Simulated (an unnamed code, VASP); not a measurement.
# Cross-check of AlPO4 between VASP and the unnamed code

One calculation is typed for both programs; each brings its own data sets. How far apart do they land? The cell is taken from a series of runs on this material, whose earlier steps may have relaxed, scaled, displaced or heated it; both programs get it as it stands.

Main program and level: unnamed code; plane waves, with VASP 6.6.1 beside it; LDA.

### 1. The starting structure

Symmetry: I-4, No. 82, tetragonal system. The conventional cell has a = 5.021 Å, b = 5.021 Å, c = 7.378 Å, α = 90.00°, β = 90.00°, γ = 90.00°. Al has 4 O at 1.73 Å nearest. Nearest to P lie 4 O at 1.52 Å. Nearest to O lie 1 P at 1.52 Å and 1 Al at 1.73 Å. Farther neighbours and most contacts between anions are not listed.

### 2. The unnamed code: dielectric response, LDA

The unnamed code runs on its PAW soft_1 files.

The response to a field tests empty states and converges slowly with the mesh.

Contents of input.yaml:

```yaml
crystal:
  lattice:
    - [-2.5103561541, 2.5103561541, 3.6890807833]
    - [2.5103561541, -2.5103561541, 3.6890807833]
    - [2.5103561541, 2.5103561541, -3.6890807833]
  atoms:
    - { symbol: Al, position: [0.0, 0.0, 0.0] }
    - { symbol: P, position: [0.75, 0.25, 0.5] }
    - { symbol: O, position: [0.96197863, 0.59811174, 0.82492434] }
    - { symbol: O, position: [0.86294571, 0.03802137, 0.63613311] }
    - { symbol: O, position: [0.7731874, 0.13705429, 0.17507566] }
    - { symbol: O, position: [0.40188826, 0.2268126, 0.36386689] }
kpoints:
  mp_grid: { grid: [6, 6, 6] }
hamiltonian:
  xc: lda
  pseudopotentials: { kind: paw, paw: { folder: soft_1 }, xc_functional: pbe }
scf:
  occupations: { method: fixed }
dielectric: {}
```

The run is started by

```bash
$ dft run input.yaml --threads 2 --pin off --max-ram 73728MiB --backend cuda --events-out ev --progress --plain --runs-dir out --devices 1 --max-vram 13GiB
```

Numbers of over 12 decimals in the logs are rounded to 6 here.

What it wrote:

```text
GPUs: using 1 of 1 available (devices: 1).
Engine: dft, x86_64-unknown-linux-gnu
Pseudopotentials: kind: paw
Pseudopotential: Al, paw, valence charge 3, recommended cutoff 420 eV (normal), soft_1/Al.paw
Pseudopotential: P, paw, valence charge 5, recommended cutoff 420 eV (normal), soft_1/P.paw
Pseudopotential: O, paw, valence charge 6, recommended cutoff 420 eV (normal), soft_1/O.paw
Functional definition: SPW92
  exchange = slater_x
  correlation = pw_c
device memory: the entry about to start is reckoned to put 2.0 GiB on a device that reports 37.3 GiB free (of which the cap on the GPU budget leaves the run 13.0 GiB)
GPU FFT provider: cuFFT
GPU libraries: cuBLAS 13.8.2, cuFFT 12.4.0, cuSOLVER 12.3.4
Crystal: 6 atoms, lattice volume = 92.993 Å³
Basis set: ecut = 420 eV, 1849 PW (Γ), exchange–correlation on 72×72×72 points (8 copies of the dense FFT grid, shifted against one another)
Bands: 22, of which v1, the nominal top of the filled ones, is band 16 counted from 1 (15 counted from 0)
Symmetry: 4 space group operations
k-points: 112 of 216 (irreducible under 1 space group operation, time reversal used)
Non-local potential: Al, projectors of the file, l = 0: 2, l = 1: 2, l = 2: 1
Non-local potential: P, projectors of the file, l = 0: 2, l = 1: 2, l = 2: 1
Non-local potential: O, projectors of the file, l = 0: 2, l = 1: 2, l = 2: 1
PAW form: soft (Blöchl's): semilocal exchange-correlation on the pseudo side does not see the compensation charge
PAW frozen core: Al, regenerated for the run's functional, and the local potential with it (the file was generated under x = pbe(κ = 0.804, μ = 0.219515), c = pbe(β = 0.066725))
PAW frozen core: P, regenerated for the run's functional, and the local potential with it (the file was generated under x = pbe(κ = 0.804, μ = 0.219515), c = pbe(β = 0.066725))
PAW frozen core: O, regenerated for the run's functional, and the local potential with it (the file was generated under x = pbe(κ = 0.804, μ = 0.219515), c = pbe(β = 0.066725))
PAW one-centre angular grid: Al, 110 points (default); XC on 64 Gauss nodes
PAW one-centre angular grid: P, 110 points (default); XC on 64 Gauss nodes
PAW one-centre angular grid: O, 110 points (default); XC on 64 Gauss nodes
Initial density: superposition of atomic densities (chi_scale 0.1, normalization cell, long waves kept (reshape's long-wave potential 0.00 eV rms))
Initial wavefunctions: pseudopotential atomic-orbital guess
GPU buffer pool allocated for 46656 grid points (all kernels)
GPU transforms: local potential and band sums: pruned to the plane-wave sphere, on 36×36×36
Functional: x = slater, c = lda
SCF iter   1: F=—  HF=-3469.268070 eV  |F-HF|=—  |Δ(HF+E_count)|=         —  Δρ=1.15e-1  dr2=1.09e1  ethr=3.10e-3  ⟨swp⟩=5.3  Hψ=12911  notcnv=0  defer=380
preconditioner: auto → none  [insulator: Δε(μ)=7.302 eV  Ē_g=17.804 eV  n_scr=14 (ndim 8)  ℏωp=21.8 eV  f_vac=0.165  ε∞_Penn≈2.5]
SCF iter   2: F=—  HF=-3466.369896 eV  |F-HF|=—  |Δ(HF+E_count)|=    2.90e0  Δρ=6.05e-2  dr2=1.54e0  ethr=3.10e-3  ⟨swp⟩=4.2  Hψ=7099  notcnv=0  defer=387
SCF iter   3: F=—  HF=-3465.913713 eV  |F-HF|=—  |Δ(HF+E_count)|=   4.56e-1  Δρ=1.78e-2  dr2=1.23e-1  ethr=3.10e-3  ⟨swp⟩=2.3  Hψ=4457  notcnv=0  defer=366
SCF iter   4: F=—  HF=-3465.889629 eV  |F-HF|=—  |Δ(HF+E_count)|=   2.41e-2  Δρ=1.66e-3  dr2=3.51e-3  ethr=3.85e-4  ⟨swp⟩=2.7  Hψ=4655  notcnv=0  defer=448
SCF iter   5: F=—  HF=-3465.888821 eV  |F-HF|=—  |Δ(HF+E_count)|=   8.08e-4  Δρ=4.78e-4  dr2=1.05e-4  ethr=1.10e-5  ⟨swp⟩=3.6  Hψ=4975  notcnv=0  defer=448
SCF iter   6: F=—  HF=-3465.888770 eV  |F-HF|=—  |Δ(HF+E_count)|=   5.12e-5  Δρ=9.59e-5  dr2=3.08e-6  ethr=3.29e-7  ⟨swp⟩=2.0  Hψ=3994  notcnv=0  defer=448
SCF iter   7: F=—  HF=-3465.888896 eV  |F-HF|=—  |Δ(HF+E_count)|=   1.26e-4  Δρ=1.84e-5  dr2=1.68e-7  ethr=9.62e-9  ⟨swp⟩=2.4  Hψ=4132  notcnv=0  defer=443
SCF iter   8: F=—  HF=-3465.888896 eV  |F-HF|=—  |Δ(HF+E_count)|=   1.60e-8  Δρ=2.92e-6  dr2=3.54e-9  ethr=5.24e-10  ⟨swp⟩=2.5  Hψ=4593  notcnv=0  defer=443
SCF iter   9: F=-3465.888896 eV  HF=-3465.888896 eV  |F-HF|=5.91e-12  |Δ(HF+E_count)|=  9.96e-10  Δρ=1.86e-7  dr2=1.63e-11  ethr=1.00e-12  ⟨swp⟩=12.7  Hψ=16096  notcnv=0
SCF 1 converged in 9 iterations: F = -3465.888896 eV  dr2 = 1.63e-11
  greatest PAW one-centre occupation: 0.857 electrons in one spin orbital (limit 2), on the O atom at site 5 (counted from 0), in its partial waves of l = 0
the response reads at least the filled bands of the reference SCF and the lowest empty band at each k-point, and that SCF's band table does not vouch for those bands. The notice of the band table in this run's record says why
device memory: the entry about to start is reckoned to put 0.4 GiB on a device that reports 37.2 GiB free (of which the cap on the GPU budget leaves the run 12.9 GiB)
NSCF: frozen V_eff on 1 k-points
device memory: the entry about to start is reckoned to put 0.4 GiB on a device that reports 37.2 GiB free (of which the cap on the GPU budget leaves the run 12.9 GiB)
NSCF: frozen V_eff on 1 k-points
device memory: the entry about to start is reckoned to put 0.4 GiB on a device that reports 37.2 GiB free (of which the cap on the GPU budget leaves the run 12.9 GiB)
NSCF: frozen V_eff on 1 k-points
device memory: the entry about to start is reckoned to put 0.4 GiB on a device that reports 37.2 GiB free (of which the cap on the GPU budget leaves the run 12.9 GiB)
NSCF: frozen V_eff on 1 k-points
device memory: the entry about to start is reckoned to put 0.1 GiB (of the 0.1 GiB reckoned in all, the device holds 0.1 GiB already) on a device that reports 37.2 GiB free (of which the cap on the GPU budget leaves the run 12.9 GiB)
device memory: the entry about to start is reckoned to put 1.3 GiB (of the 1.4 GiB reckoned in all, the device holds 0.1 GiB already) on a device that reports 37.2 GiB free (of which the cap on the GPU budget leaves the run 12.9 GiB)
DFPT response loops at Γ: preconditioner auto → none (the input reference at scf.mixing.eps_inf says where Resta's filter doesn't serve); β = 0.50; Broyden in place of MSR1
SCF converged after 9 iterations
Free energy (F): -3465.888896 eV
Harris-Foulkes:  -3465.888896 eV  (|F-HF|=5.91e-12)
Internal energy: -3465.888896 eV  (E = F + TS)
E sigma→0 (E₀):  -3465.888896 eV
Fermi energy:    0.142023 eV
--- Per-component energies (eV) ---
  E_band       = -213.684408
  E_kinetic    = 785.365873
  E_local      = -2463.965785  (includes V_loc(G=0)·N_el)
  E_nonlocal   = 260.300946
  E_hartree    = 927.805146
  E_xc         = -393.320806
  E_vxc        = -455.594769  (∫ρ·V_xc dr)
  E_paw        = -1585.956230  (= ΣΔE_a)
  E_vpaw       = -195.404100  (= ΣTr[D̂ρ^β])
  E_aug_tail   = 0.003257  (compensation charges beyond the density's cutoff)
  E_ewald      = -996.682051
  E_core_change = 0.560754  (= ΣΔE_core)
  E_smearing   = -0.000000  (= −TS)
  E_closure    = -0.000000  (closes the sum)
  Σ components = -3465.888896   (vs F -3465.888896, Δ=0.00e0)
--- Band table (eV; the first three rows and the last of 112) ---
  k-point 0: bands = [... 12 lower, -1.5759, -0.4257, 0.1420, 0.1420, 5.7757, 8.7759, 10.3608, 10.3608, ... 2 higher]
  k-point 1: bands = [... 12 lower, -1.6397, -0.3930, 0.0608, 0.0853, 6.3167, 9.0694, 9.7163, 10.2146, ... 2 higher]
  k-point 2: bands = [... 12 lower, -1.5869, -0.3738, -0.1002, -0.0461, 7.5792, 9.3268, 9.6449, 10.1417, ... 2 higher]
  k-point 111: bands = [... 12 lower, -1.9525, -0.7280, -0.1290, -0.1290, 8.4414, 8.9466, 10.1061, 10.1061, ... 2 higher]
--- Dielectric response (ions clamped): 2 representative field directions + reference, on 112 of 216 k-points (Σ response iterations 16) ---
  k mesh reduced under 1 symmetry operation, with k and −k counted as one. Each operation leaves every solved perturbation unchanged. A smaller set is not considered because the run solves the response to a homogeneous field
  ε∞ (high-frequency dielectric tensor):
        2.159795     0.000001    -0.000000
       -0.000001     2.159795    -0.000000
       -0.000000     0.000000     2.168596
  Born effective charges Z* (e; rows j = field, columns β = displacement):
    site 0:
         2.81971   -0.32449   -0.00000
         0.32449    2.81971    0.00000
         0.00000   -0.00000    2.88645
    site 1:
         3.53296    0.35538   -0.00000
        -0.35538    3.53296   -0.00000
         0.00000    0.00000    3.58051
    site 2:
        -2.14678   -0.12688   -0.88332
        -0.11143   -1.02955   -0.08493
        -0.86816   -0.08469   -1.61674
    site 3:
        -1.02955    0.11143   -0.08493
         0.12688   -2.14678    0.88332
        -0.08469    0.86816   -1.61674
    site 4:
        -2.14678   -0.12688    0.88332
        -0.11143   -1.02955    0.08493
         0.86816    0.08469   -1.61674
    site 5:
        -1.02955    0.11143    0.08493
         0.12688   -2.14678   -0.88332
         0.08469   -0.86816   -1.61674
  Z* charge neutrality: 2.210e-5 e pre-enforcement
  k-mesh period / interband length: 30.7 Å / 1.00 Å = 30.77 at k = (0.0000, 0.0000, 0.0000), direct gap 5.634 eV — 14 or more, which is no proof of convergence
```

Run time: 38 s. Hardware: 1 × NVIDIA H100 80GB HBM3 (shared by up to 6 runs) with 2 threads of AMD EPYC 7R13 (Zen 3), shared host; peak memory 1.4 GiB.

The column dr2 measures how far the density is from self-consistency, as an energy; F and HF (Harris–Foulkes) agree once it is small.

[end of part 1 of 2]

[Lines on the potential files, build, host, timing and source positions are cut from VASP's logs without a mark.]

[Logs are printed without paths, hosts, clocks, repeated set-up lines and the standing remarks that a program may print on its own settings, such as how far it seeks lower states.]

[Hosts, paths, dates, database ids (printed as entryN), source tags and the programs' standing remarks are cut or masked in the printed files.]

[VASP runs that did not converge can be left out without a line of their own.]
